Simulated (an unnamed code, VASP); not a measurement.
# HgBr2: VASP beside the unnamed code, part 2 of 2

Wanted: the spread between two codes on one cell, functional and k mesh.  The structure shown is frame 250 of VASP's trajectory.

VASP 6.6.1 and the unnamed code.

So far: The starting structure; VASP: dynamics, PBEsol.

**3. The unnamed code: single point, PBEsol**

Level of this step: the unnamed code beside VASP: Kohn-Sham DFT, plane waves, PBEsol (unnamed code).

The unnamed code runs on its default PAW (the set named soft_2) files.

The same cell, functional, mesh and smearing now go to the unnamed code, which takes its cutoff from its data sets.

input.yaml

```yaml
crystal:
  lattice:
    - [4.441941, -6.794825, 0.0]
    - [4.441941, 6.794825, 0.0]
    - [0.0, 0.0, 12.50042]
  atoms:
    - { symbol: Hg, position: [0.2974727679, 0.2106586998, 0.0307203518] }
    - { symbol: Hg, position: [0.5714840716, 0.8089016652, 0.8899236986] }
    - { symbol: Hg, position: [0.9455006881, 0.7040304516, 0.9757096162] }
    - { symbol: Hg, position: [0.9595835369, 0.5637246295, 0.209612637] }
    - { symbol: Hg, position: [0.9632152158, 0.4715064521, 0.6239695946] }
    - { symbol: Hg, position: [0.345630544, 0.1203499812, 0.5687646495] }
    - { symbol: Hg, position: [0.7069095235, 0.5853449211, 0.3769665339] }
    - { symbol: Hg, position: [0.3406378814, 0.6132529965, 0.3577571794] }
    - { symbol: Br, position: [0.1818198053, 0.2631491846, 0.3890799669] }
    - { symbol: Br, position: [0.0361385164, 0.6902601458, 0.4685784958] }
    - { symbol: Br, position: [0.7535799825, 0.2846663607, 0.3352890543] }
    - { symbol: Br, position: [0.350918107, 0.9352410293, 0.296100851] }
    - { symbol: Br, position: [0.2549938242, 0.0862094921, 0.831309668] }
    - { symbol: Br, position: [0.3683417418, 0.5114617045, 0.8180493135] }
    - { symbol: Br, position: [0.7774468948, 0.0638862071, 0.016099715] }
    - { symbol: Br, position: [0.7754706979, 0.4336426155, 0.8403525642] }
    - { symbol: Br, position: [0.1017467431, 0.4505820699, 0.0301040845] }
    - { symbol: Br, position: [0.0128235207, 0.889708503, 0.20297478] }
    - { symbol: Br, position: [0.5570420339, 0.4824488103, 0.1497139296] }
    - { symbol: Br, position: [0.3591251193, 0.8999550891, 0.0392883119] }
    - { symbol: Br, position: [0.6333383742, 0.1379044226, 0.6509914867] }
    - { symbol: Br, position: [0.4372444404, 0.5488427229, 0.551340595] }
    - { symbol: Br, position: [0.0519247328, 0.2678980654, 0.7726913976] }
    - { symbol: Br, position: [0.0206064891, 0.8589128472, 0.6729790679] }
hamiltonian:
  xc: pbesol
  pseudopotentials: { kind: paw }
kpoints:
  mp_grid: { grid: [1, 1, 1] }
scf:
  occupations: { method: fermi_dirac, width: 0.3447 }
  n_extra_bands: 10
output:
  forces: true
  stress: true
  eigenvalues: true
  write_density: true
  write_potential: true
  elf: true
  volumetric_format: npy
```

Launch:

```sh
$ dft run input.yaml --threads 4 --pin off --max-ram 18432MiB --backend cpu --events-out ev --progress --plain --runs-dir out
```

Numbers of over 12 decimals in the logs are rounded to 6 here.

The program printed:

```text
scf.n_extra_bands = 10 over 136 filled bands (N_el = 272.0): the run solves 146 bands
Engine: dft, aarch64-unknown-linux-gnu
Pseudopotentials: kind: paw
Pseudopotential: Hg, paw, valence charge 20, recommended cutoff 420 eV (normal), Hg.paw
Pseudopotential: Br, paw, valence charge 7, recommended cutoff 420 eV (normal), Br.paw
Functional definition: PBEsol
  exchange = pbesol_x
  correlation = pbesol_c
Crystal: 24 atoms, lattice volume = 754.581 Å³
Basis set: ecut = 420 eV, 14729 PW (Γ), exchange–correlation on 120×120×180 points (8 copies of the dense FFT grid, shifted against one another)
Bands: 146, of which v1, the nominal top of the filled ones, is band 136 counted from 1 (135 counted from 0)
Symmetry: 1 space group operations
Space group: P1 (ITA 1), of the structure as read, at distance tolerance 9.1e-5 Å
k-points: 1
Non-local potential: Hg, projectors of the file, l = 0: 3, l = 1: 2, l = 2: 2, l = 3: 1
Non-local potential: Br, projectors of the file, l = 0: 2, l = 1: 2, l = 2: 2
PAW form: soft (Blöchl's): semilocal exchange-correlation on the pseudo side does not see the compensation charge
PAW frozen core: Hg, regenerated for the run's functional, and the local potential with it (the file was generated under x = pbe(κ = 0.804, μ = 0.219515), c = pbe(β = 0.066725))
PAW frozen core: Br, regenerated for the run's functional, and the local potential with it (the file was generated under x = pbe(κ = 0.804, μ = 0.219515), c = pbe(β = 0.066725))
PAW one-centre angular grid: Hg, 590 points (default); XC on 64 Gauss nodes
PAW one-centre angular grid: Br, 110 points (default); XC on 64 Gauss nodes
Initial density: superposition of atomic densities (neutral atoms: chi_scale 0, normalization atom), corrected by the library's trained network
Initial wavefunctions: pseudopotential atomic-orbital guess
Functional: x = pbesol(κ = 0.804, μ = 0.123457), c = pbesol(β = 0.046)
SCF iter   1: F=—  HF=-153129.726467 eV  |F-HF|=—  |Δ(HF+E_count)|=         —  Δρ=5.77e-3  dr2=5.97e-1  ethr=1.77e-3  ⟨swp⟩=6.0  Hψ=576  notcnv=0
preconditioner: auto → LDOS  [metal: Δε(μ)=0.460 eV  Ē_g=7.599 eV  σ=0.345 eV  W_gap=0.31  n_scr=154 (ndim 8)  ℏωp=19.5 eV  f_vac=0.124  D(μ)=10.56/eV (n_scr^D=46)  β→1.0]
SCF iter   2: F=—  HF=-153129.642771 eV  |F-HF|=—  |Δ(HF+E_count)|=   8.37e-2  Δρ=2.11e-3  dr2=4.93e-2  ethr=2.19e-4  ⟨swp⟩=3.0  Hψ=274  notcnv=0
SCF iter   3: F=—  HF=-153129.636894 eV  |F-HF|=—  |Δ(HF+E_count)|=   5.88e-3  Δρ=1.39e-3  dr2=2.55e-2  ethr=1.81e-5  ⟨swp⟩=2.0  Hψ=281  notcnv=0
SCF iter   4: F=—  HF=-153129.629387 eV  |F-HF|=—  |Δ(HF+E_count)|=   7.51e-3  Δρ=3.58e-4  dr2=1.45e-3  ethr=9.36e-6  ⟨swp⟩=2.0  Hψ=237  notcnv=0
SCF iter   5: F=—  HF=-153129.628884 eV  |F-HF|=—  |Δ(HF+E_count)|=   5.03e-4  Δρ=1.13e-4  dr2=1.72e-4  ethr=5.34e-7  ⟨swp⟩=2.0  Hψ=237  notcnv=0
SCF iter   6: F=—  HF=-153129.628737 eV  |F-HF|=—  |Δ(HF+E_count)|=   1.47e-4  Δρ=2.87e-5  dr2=1.21e-5  ethr=6.34e-8  ⟨swp⟩=3.0  Hψ=239  notcnv=0
SCF iter   7: F=—  HF=-153129.628136 eV  |F-HF|=—  |Δ(HF+E_count)|=   6.00e-4  Δρ=9.41e-6  dr2=1.42e-6  ethr=4.45e-9  ⟨swp⟩=2.0  Hψ=242  notcnv=0
SCF iter   8: F=—  HF=-153129.628136 eV  |F-HF|=—  |Δ(HF+E_count)|=   2.75e-7  Δρ=3.11e-6  dr2=1.25e-7  ethr=5.21e-10  ⟨swp⟩=2.0  Hψ=238  notcnv=0
SCF iter   9: F=-153129.628136 eV  HF=-153129.628136 eV  |F-HF|=1.12e-8  |Δ(HF+E_count)|=   1.11e-8  Δρ=9.91e-7  dr2=1.55e-8  ethr=3.68e-11  ⟨swp⟩=10.0  Hψ=1136  notcnv=0
SCF 1 converged in 9 iterations: F = -153129.628136 eV  dr2 = 1.55e-8
  greatest PAW one-centre occupation: 1.000 electrons in one spin orbital (limit 2), on the Hg atom at site 1 (counted from 0), in its partial waves of l = 0
SCF converged after 9 iterations
Free energy (F): -153129.628136 eV
Harris-Foulkes:  -153129.628136 eV  (|F-HF|=1.12e-8)
Internal energy: -153125.576169 eV  (E = F + TS)
E sigma→0 (E₀):  -153127.602153 eV
Entropy (-TS):   -4.051967 eV (-168.832 meV/atom)
Fermi energy:    5.117745 eV
--- Per-component energies (eV) ---
  E_band       = -4705.600375
  E_kinetic    = 6953.027183
  E_local      = -36694.621110  (includes V_loc(G=0)·N_el)
  E_nonlocal   = 1753.730330
  E_hartree    = 15376.041169
  E_xc         = -5913.133200
  E_vxc        = -3725.731748  (∫ρ·V_xc dr)
  E_paw        = -113658.973869  (= ΣΔE_a)
  E_vpaw       = -3744.097750  (= ΣTr[D̂ρ^β])
  E_aug_tail   = 0.007164  (compensation charges beyond the density's cutoff)
  E_ewald      = -20945.759370
  E_core_change = 4.105536  (= ΣΔE_core)
  E_smearing   = -4.051967  (= −TS)
  E_closure    = 0.000000  (closes the sum)
  Σ components = -153129.628136   (vs F -153129.628136, Δ=0.00e0)
--- Forces (eV/Å), atoms counted from 1 ---
  atom   1  Hg     0.66346270     0.13865906     0.26818904
  atom   2  Hg     0.46984324    -0.22447281     0.47123678
  atom   3  Hg     0.07505760     0.13252515    -0.14437809
  atom   4  Hg    -0.76756623    -1.08949784    -0.30794854
  atom   5  Hg    -0.40893350    -0.45755004     0.87301462
  atom   6  Hg    -0.49353807     0.80260838    -0.55185915
  atom   7  Hg    -0.50737465     1.02738529     0.01620899
  atom   8  Hg     0.36946346     0.39540773    -0.52543517
  atom   9  Br    -0.80022097    -0.26887152    -0.08923160
  atom  10  Br     0.11752277    -0.43479452    -0.70583781
  atom  11  Br    -0.10116812    -0.47382548    -0.18305342
  atom  12  Br     0.47512642    -1.38941279     0.85019946
  atom  13  Br    -0.23579248    -0.65594035     0.77712354
  atom  14  Br     1.86243211     0.03339922     0.10885184
  atom  15  Br    -0.00117459    -0.41672529    -0.61290601
  atom  16  Br     0.25955709     0.65827724     0.06733569
  atom  17  Br    -0.10452323    -0.31302924     0.81751076
  atom  18  Br    -0.06011299     1.36042950    -0.56339626
  atom  19  Br    -0.28062350     0.21987593    -0.20621064
  atom  20  Br    -0.52977264     0.33775327    -0.01985186
  atom  21  Br     0.26932265    -0.42109593    -0.16761136
  atom  22  Br     0.78805667    -0.39640784     0.88695744
  atom  23  Br    -1.21003441     1.24914065    -1.17413311
  atom  24  Br     0.15108802     0.18616834     0.11529367
  max |Σ_I F_I| component: 9.74e-5 eV/Å
--- Stress (GPa, compression-positive) ---
        2.671323      -0.706496       1.267848
       -0.706496       1.656074      -0.150157
        1.267848      -0.150157       1.811869
  P = ⅓ Tr σ = 2.0464 GPa (20.464 kbar)
--- Band table (eV) ---
  k-point 0: bands = [... 132 lower, 4.4852, 4.5782, 4.6740, 4.8277, 4.9896, 5.5051, 5.6994, 5.8830, ... 6 higher]
```

Run time: 4.5 s. Hardware: 4 threads of Arm Neoverse V1, shared host; peak memory 0.77 GiB; 15 s of CPU time.

The run ends at a pressure of 2.05 GPa, with forces up to 2.1 eV/Å.

**4. Differences**

Known differences besides the PAW data sets themselves: the data sets hold 272 valence electrons in the unnamed code (default PAW (the set named soft_2) files) and 208 in VASP; the cutoff is 420 eV in the unnamed code and 220 eV in VASP (PREC = Normal, projectors in real space); the unnamed code makes its cores anew for this functional, VASP keeps those of its PBE data sets; VASP leaves aspherical gradient terms in its spheres out (LASPH is not set), the unnamed code keeps them. Total energies have different zeros and are not compared.

Forces on 10 of the 24 atoms, picked by the larger force of the two programs (eV/Å; atoms numbered as in POSCAR):

```
atom         unnamed x, y, z            VASP x, y, z
 Hg4  -0.768, -1.089, -0.308  -0.775, -1.150, -0.316
 Hg5   -0.409, -0.458, 0.873   -0.428, -0.466, 0.890
 Hg6   -0.494, 0.803, -0.552   -0.517, 0.855, -0.588
 Hg7    -0.507, 1.027, 0.016    -0.505, 1.075, 0.025
Br12    0.475, -1.389, 0.850    0.504, -1.354, 0.830
Br13   -0.236, -0.656, 0.777   -0.248, -0.669, 0.731
Br14     1.862, 0.033, 0.109     1.793, 0.004, 0.081
Br18   -0.060, 1.360, -0.563   -0.008, 1.412, -0.555
Br22    0.788, -0.396, 0.887    0.785, -0.411, 0.944
Br23   -1.210, 1.249, -1.174   -1.226, 1.227, -1.146
```

The forces differ by 32 meV/Å r.m.s., which is 5.2 % of the r.m.s. force of 0.62 eV/Å (both taken over all components).

**5. Looking for the cause**

The difference is large enough to ask for its cause, so further runs change the set-up of one program at a time, as the table lists.

| run | r.m.s. force difference (% of the r.m.s. force) |
| --- | --- |
| as above | 5.2 |
| cores kept as stored, as VASP does, whose cores stay as stored | 4.9 |
| unnamed code's larger PAW set (cutoff 1000 eV) | 5.0 |
| norm-conserving potentials (cutoff 898 eV) | 5.4 |

Wall times of the further runs, in the table's order: the unnamed code 3.9 s, the unnamed code 18 s and the unnamed code 11 s, on 4 threads of Arm Neoverse V1, shared host.

**6. What came out**

| Item | Value |
| --- | --- |
| r.m.s. force difference (single point, PBEsol) | 5.2 % of the r.m.s. force |

The r.m.s. force difference is 5.2 % of the r.m.s. force (single point, PBEsol), beyond the 3 % picked in this series as the mark of a large difference. For single point, PBEsol: no further run halves the r.m.s. force difference; only the unnamed code's side was varied, and the unnamed code's runs with other potentials lie closer to each other than to VASP, which for this quantity points to VASP's side; this was not tested here. How closely two codes agree says nothing of how well the functional describes the real material.

[Lines on the potential files, build, host, timing and source positions are cut from VASP's logs without a mark.]

[Logs are printed without paths, hosts, clocks, repeated set-up lines and the standing remarks that a program may print on its own settings, such as how far it seeks lower states.]

[Hosts, paths, dates, database ids (printed as entryN), source tags and the programs' standing remarks are cut or masked in the printed files.]
